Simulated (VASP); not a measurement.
# CaI2 (P-3m1) in VASP: electric field gradients with r2SCAN

Aim: the electric field gradients of CaI2 with r2SCAN.

Everything below comes from runs of VASP 6.6.1. Logs are shortened: lines on timing, memory, paths and dates and some standing lists are left out, and cuts for length are marked.

## Step 1: The crystal as given

It takes space group P-3m1 (No. 164, trigonal). The conventional cell has a = 4.529 Å, b = 4.529 Å, c = 7.210 Å, α = 90.00°, β = 90.00°, γ = 120.00°. Around Ca (site symmetry -3m) lie 6 I at 3.13 Å. I (site symmetry 3m) is surrounded by 3 Ca at 3.13 Å.

The cell comes from a database or a generator and needn't be the stable form of this composition.

## Step 2: Electric field gradients, r2SCAN

Input file POSCAR:

```
CaI2
1.0
    4.5289655350      0.0000000000      0.0000000000
   -2.2644827675      3.9221992062      0.0000000000
    0.0000000000      0.0000000000      7.2098299600
Ca I
1 2
Direct
    0.0000000000      0.0000000000      0.0000000000
    0.3333333333      0.6666666667      0.2383938290
    0.6666666667      0.3333333333      0.7616061710
```

Input file INCAR.step1:

```
SYSTEM = CaI2
ALGO     = Normal         ! electronic algorithm
EDIFF    = 1E-4           ! SCF threshold, eV
ENCUT    = 520            ! plane-wave cutoff, eV
GGA      = PE             ! functional
ISMEAR   = 0              ! smearing method
LASPH    = .TRUE.         ! aspherical terms in the spheres
LCHARG   = .FALSE.        ! write CHGCAR
LREAL    = .FALSE.        ! projectors in reciprocal space
LWAVE    = .TRUE.         ! write WAVECAR
NBANDS   = 19             ! bands
NELM     = 100            ! most SCF steps
PREC     = Accurate       ! precision mode
SIGMA    = 0.01           ! smearing width, eV
```

Input file INCAR.step2:

```
SYSTEM = CaI2
ALGO     = Normal         ! electronic algorithm
EDIFF    = 1E-8           ! SCF threshold, eV
ENCUT    = 520            ! plane-wave cutoff, eV
ISIF     = 2              ! what is computed and relaxed
ISMEAR   = 0              ! smearing method
ISTART   = 1            
LASPH    = .TRUE.         ! aspherical terms in the spheres
LCHARG   = .FALSE.        ! write CHGCAR
LEFG     = .TRUE.       
LMIXTAU  = .TRUE.       
LREAL    = .FALSE.        ! projectors in reciprocal space
LWAVE    = .FALSE.        ! write WAVECAR
METAGGA  = R2SCAN         ! meta-GGA
NBANDS   = 19             ! bands
NELM     = 100            ! most SCF steps
PREC     = Accurate       ! precision mode
SIGMA    = 0.01           ! smearing width, eV
```

Input file KPOINTS:

```
k-points
0
G
  6 6 3
  0 0 0
```

Potentials or basis: VASP PAW PBE potentials, release 64 (Ca_sv, I).

The run is started by

```
> cat potpaw_PBE.64/Ca_sv/POTCAR potpaw_PBE.64/I/POTCAR > POTCAR
> cp INCAR.step1 INCAR
> mpirun -np 1 vasp_std > vasp.out
> cp INCAR.step2 INCAR
> mpirun -np 1 vasp_std > vasp.out
```

OUTCAR:

```text
SYSTEM = CaI2
   EDIFF = 1E-8
   ENCUT = 520
   ISIF = 2
   ISMEAR = 0
   ISTART = 1
   LASPH = .TRUE.
   LREAL = .FALSE.
   METAGGA = R2SCAN
   NELM = 100
   PREC = Accurate

 ion  position               nearest neighbor table
   1  0.000  0.000  0.000-   2 3.13   3 3.13   3 3.13   2 3.13   3 3.13   2 3.13
   2  0.333  0.667  0.238-   1 3.13   1 3.13   1 3.13
   3  0.667  0.333  0.762-   1 3.13   1 3.13   1 3.13

  LATTYP: Found a hexagonal cell.
 ALAT       =     4.5289655350
 C/A-ratio  =     1.5919374754

  Lattice vectors:

 A1 = (   4.5289655350,   0.0000000000,   0.0000000000)
 A2 = (  -2.2644827675,   3.9221992062,   0.0000000000)
 A3 = (   0.0000000000,   0.0000000000,   7.2098299600)

Analysis of symmetry for initial positions (statically):
=====================================================================
 Subroutine PRICEL returns:
 Original cell was already a primitive cell.

 Routine SETGRP: Setting up the symmetry group for a
 hexagonal supercell.

 Subroutine GETGRP returns: Found 12 space group operations
 (whereof 12 operations were pure point group operations)
 out of a pool of 24 trial point group operations.

The static configuration has the point symmetry D_3d.

Analysis of symmetry for dynamics (positions and initial velocities):
=====================================================================
 Subroutine PRICEL returns:
 Original cell was already a primitive cell.

 Routine SETGRP: Setting up the symmetry group for a
 hexagonal supercell.

 Subroutine GETGRP returns: Found 12 space group operations
 (whereof 12 operations were pure point group operations)
 out of a pool of 24 trial point group operations.

The dynamic configuration has the point symmetry D_3d.

 Subroutine INISYM returns: Found 12 space group operations
 (whereof 12 operations are pure point group operations),
 and found     1 'primitive' translations

----------------------------------------------------------------------------------------

                                     Primitive cell

  volume of cell :     128.0719

  direct lattice vectors                    reciprocal lattice vectors
     4.528965535  0.000000000  0.000000000     0.220800974  0.127479502  0.000000000
    -2.264482768  3.922199206  0.000000000     0.000000000  0.254959003  0.000000000
     0.000000000  0.000000000  7.209829960     0.000000000  0.000000000  0.138699526

  length of vectors
     4.528965535  4.528965535  7.209829960     0.254959003  0.254959003  0.138699526

  position of ions in fractional coordinates (direct lattice)
     0.000000000  0.000000000  0.000000000
     0.333333333  0.666666667  0.238393829
     0.666666667  0.333333333  0.761606171

  ion indices of the primitive-cell ions
   primitive index   ion index
                 1           1
                 2           2
                 3           3

----------------------------------------------------------------------------------------

 KPOINTS: k-points

Automatic generation of k-mesh.
 Grid dimensions read from file:
 generate k-points for:    6    6    3

 Generating k-lattice:

  Cartesian coordinates                     Fractional coordinates (reciprocal lattice)
     0.036800162  0.021246584  0.000000000     0.166666667  0.000000000  0.000000000
     0.000000000  0.042493167  0.000000000     0.000000000  0.166666667  0.000000000
     0.000000000  0.000000000  0.046233175     0.000000000  0.000000000  0.333333333

  Length of vectors
     0.042493167  0.042493167  0.046233175

  Shift w.r.t. Gamma in fractional coordinates (k-lattice)
     0.000000000  0.000000000  0.000000000

 Subroutine IBZKPT returns following result:
 ===========================================

 Found     17 irreducible k-points:

 Following reciprocal coordinates:
            Coordinates               Weight
  0.000000  0.000000  0.000000      1.000000
  0.166667  0.000000  0.000000      6.000000
  0.333333  0.000000  0.000000      6.000000
  0.500000  0.000000  0.000000      3.000000
  0.166667  0.166667  0.000000      6.000000
  0.333333  0.166667  0.000000     12.000000
[... 9 lines left out ...]
 -0.166667  0.500000  0.333333     12.000000
  0.333333  0.333333  0.333333      4.000000
   k-points           NKPTS =     17   k-points in BZ     NKDIM =     17   number of bands    NBANDS=     19
   number of dos      NEDOS =    301   number of ions     NIONS =      3
   total plane-waves  NPLWV =  69984
   dimension x,y,z NGX =    36 NGY =   36 NGZ =   54
   dimension x,y,z NGXF=    72 NGYF=   72 NGZF=  108
   ions per type =               1   2
   NGX,Y,Z   is equivalent  to a cutoff of  13.21, 13.21, 12.45 a.u.
   NGXF,Y,Z  is equivalent  to a cutoff of  26.43, 26.43, 24.90 a.u.
 SYSTEM =  CaI2
   PREC   = accura    normal or accurate (medium, high low for compatibility)
   ISTART =      1    job   : 0-new  1-cont  2-samecut
   ICHARG =      0    charge: 1-file 2-atom 10-const
   ISPIN  =      1    spin polarized calculation?
   LNONCOLLINEAR =      F non collinear calculations
   LSORBIT =      F    spin-orbit coupling
   LASPH  =      T    aspherical Exc in radial PAW
   ENCUT  =  520.0 eV  38.22 Ry    6.18 a.u.   8.42  8.42 13.41*2*pi/ulx,y,z
   NELM   =    100;   NELMIN=  2; NELMDL=  0     # of ELM steps
   EDIFF  = 0.1E-07   stopping-criterion for ELM
   LREAL  =      F    real-space projection
   EDIFFG = 0.1E-06   stopping-criterion for IOM
   NSW    =      0    number of steps for IOM
   IBRION =     -1    ionic relax: 0-MD 1-quasi-New 2-CG
   NFREE  =      0    steps in history (QN), initial steepest desc. (CG)
   ISIF   =      2    stress and relaxation
   ISYM   =      2    0-nonsym 1-usesym 2-fastsym
   POTIM  = 0.5000    time-step for ionic-motion
   TEBEG  =    0.0;   TEEND  =   0.0 temperature during run
   PSTRESS=    0.0 pullay stress
   NELECT =      24.0000    total number of electrons
   NUPDOWN=      -1.0000    fix difference up-down
   EMIN   =  10.00;   EMAX   =-10.00  energy-range for DOS
   EFERMI =   0.00;   METHOD = LEGACY
   ISMEAR =     0;   SIGMA  =   0.01  broadening in eV -4-tet -1-fermi 0-gaus
   EFERMI_NEDOS =   21; number of points for ismear=-14 and -15
   IALGO  =     38    algorithm
   IMIX   =      4    mixing-type and parameters
     AMIX     =   0.40;   BMIX     =  1.00
     AMIX_MAG =   1.60;   BMIX_MAG =  1.00
  volume/ion in A,a.u.               =      42.69       288.09
  Fermi-wavevector in a.u.,A,eV,Ry     =   0.936830  1.770352 11.941153  0.877650
  Thomas-Fermi vector in A             =   2.063879
   LORBIT       =      0    0 simple, 1 ext, 2 COOP (PROOUT), +10 PAW based schemes
   METAGGA = R2SCAN    functional components
   LHFCALC =     F    Hartree Fock is set to
   AEXX    =    0.0000 exact exchange contribution
   IVDW    =     0    specifies the selected vdW correction
   LEPSILON=     F    determine dielectric tensor
   LRPA    =     F    only Hartree local field effects (RPA)
 non-spin polarized calculation
 Gauss-broadening in eV      SIGMA  =   0.01
  energy-cutoff  :      520.00
  volume of cell :      128.07
 maximum number of plane-waves:      3483
 NGX is ok and might be reduce to    36
   NGX = 17   NGY = 17   NGZ = 27

 number of electron      24.0000002 magnetization

 Free energy of the ion-electron system (eV)
  ---------------------------------------------------
  ext. energy  EPLUGINS =         0.00000000
  ---------------------------------------------------
  free energy    TOTEN  =       -61.72230069 eV

  energy without entropy =      -61.72230069  energy(sigma->0) =      -61.72230069

 E-fermi :   0.8227     XC(G=0):  -7.9423

 val. band max:        0.7035216862   @ k =   0.0000   0.0000   0.0000
 cond. band min:       4.8687754961   @ k =   0.5000   0.0000   0.0000
 fundamental gap:      4.1652538098
 Fermi energy:         0.8226852110

 k-point     1 :       0.0000    0.0000    0.0000
  band No.  band energies     occupation
      1     -40.6550      2.00000
      2     -20.8011      2.00000
      3     -20.7680      2.00000
      4     -20.7679      2.00000
      5     -11.0080      2.00000
      6     -10.5277      2.00000
[... 11 lines left out ...]
     18       6.8497      0.00000
     19       6.8497      0.00000
[... 335 lines left out ...]
      3     -20.7939      2.00000
      4     -20.7881      2.00000
      5     -10.5377      2.00000
      6     -10.5377      2.00000
[... 11 lines left out ...]
     18       8.2519      0.00000
     19       8.6640      0.00000

------------------------ aborting loop because EDIFF is reached ----------------------------------------

  FORCE on cell =-STRESS in cart. coord.  units (eV):
  Direction    XX          YY          ZZ          XY          YZ          ZX
  --------------------------------------------------------------------------------------
  -------------------------------------------------------------------------------------
  Total        0.3204431      0.3204431      0.5290407      0.0000000      0.0000000      0.0000000
  in kB        4.0087396      4.0087396      6.6182933      0.0000000      0.0000000      0.0000000
  external PRESSURE =       4.8785908 kB  Pullay stress =       0.0000000 kB

 VOLUME and BASIS-vectors are now :
 -----------------------------------------------------------------------------
  energy-cutoff  :      520.00
  volume of cell :      128.07
      direct lattice vectors                 reciprocal lattice vectors
     4.528965535  0.000000000  0.000000000     0.220800974  0.127479502  0.000000000
    -2.264482768  3.922199206  0.000000000     0.000000000  0.254959003  0.000000000
     0.000000000  0.000000000  7.209829960     0.000000000  0.000000000  0.138699526

 POSITION                                       TOTAL-FORCE (eV/Angst)
 -----------------------------------------------------------------------------------
      0.00000      0.00000      0.00000        -0.000000      0.000000      0.000000
     -0.00000      2.61480      1.71878        -0.000000      0.000000      0.169983
      2.26448      1.30740      5.49105         0.000000      0.000000     -0.169983
 -----------------------------------------------------------------------------------
    total drift:                                0.000000     -0.000000     -0.000000

  FREE ENERGIE OF THE ION-ELECTRON SYSTEM (eV)
  ---------------------------------------------------
  free  energy   TOTEN  =       -61.7223006913 eV

  energy  without entropy=      -61.7223006913  energy(sigma->0) =      -61.72230069

 Electric field gradients (V/A^2)
---------------------------------------------------------------------
 ion       V_xx      V_yy      V_zz      V_xy      V_xz      V_yz
---------------------------------------------------------------------
   1      -2.199    -2.198     4.397     0.001    -0.000     0.000
   2      17.529    17.529   -35.057     0.000     0.000    -0.000
   3      17.529    17.529   -35.057     0.000     0.000    -0.000
---------------------------------------------------------------------

 Electric field gradients after diagonalization (V/A^2)
 (convention: |V_zz| > |V_xx| > |V_yy|)
----------------------------------------------------------------------
 ion       V_xx      V_yy      V_zz     asymmetry (V_yy - V_xx)/ V_zz
----------------------------------------------------------------------
   1      -2.199    -2.198     4.397       0.000
   2      17.529    17.529   -35.057       0.000
   3      17.529    17.529   -35.057       0.000
----------------------------------------------------------------------

           NMR quadrupolar parameters

 Cq : quadrupolar parameter    Cq=e*Q*V_zz/h
 eta: asymmetry parameters     (V_yy - V_xx)/ V_zz
 Q  : nuclear electric quadrupole moment in mb (millibarn)
----------------------------------------------------------------------
 ion       Cq(MHz)       eta       Q (mb)
----------------------------------------------------------------------
   1       0.011       0.000       1.000
   2      -0.085       0.000       1.000
   3      -0.085       0.000       1.000
----------------------------------------------------------------------
```

It took 1.8 min on 1 thread of Intel Xeon 6975P-C (Granite Rapids), shared host; peak memory 0.29 GiB.

What came out:

```yaml
Free_energy: -61.7223 eV
Pressure: 0.5 GPa
Largest_force: 0.170 eV/Å
Band_gap_on_the_k_mesh: 4.17 eV, indirect (least direct gap 4.81 eV)
```

Forces on the atoms (eV/Å):
```
Ca   0.000  0.000  0.000
I    0.000  0.000  0.170
I    0.000  0.000 -0.170
```

Stress tensor (GPa, compression positive):
```
0.40 0.00 0.00
0.00 0.40 0.00
0.00 0.00 0.66
```

Electric field gradients, principal values (V/Å²):
```tsv
atom	Vxx	Vyy	Vzz
1 Ca	-2.198	-2.199	4.397
2 I	17.529	17.529	-35.057
3 I	17.529	17.529	-35.057
```

Caveat: the PAW data sets were made with another functional, which shifts forces and pressure a little; spin-orbit coupling is left out, which moves the levels of the heavy elements; an odd mesh through Γ misses points on the zone boundary, where band edges often lie. r2SCAN opens gaps a little over a GGA but as a rule still falls short of measured ones.
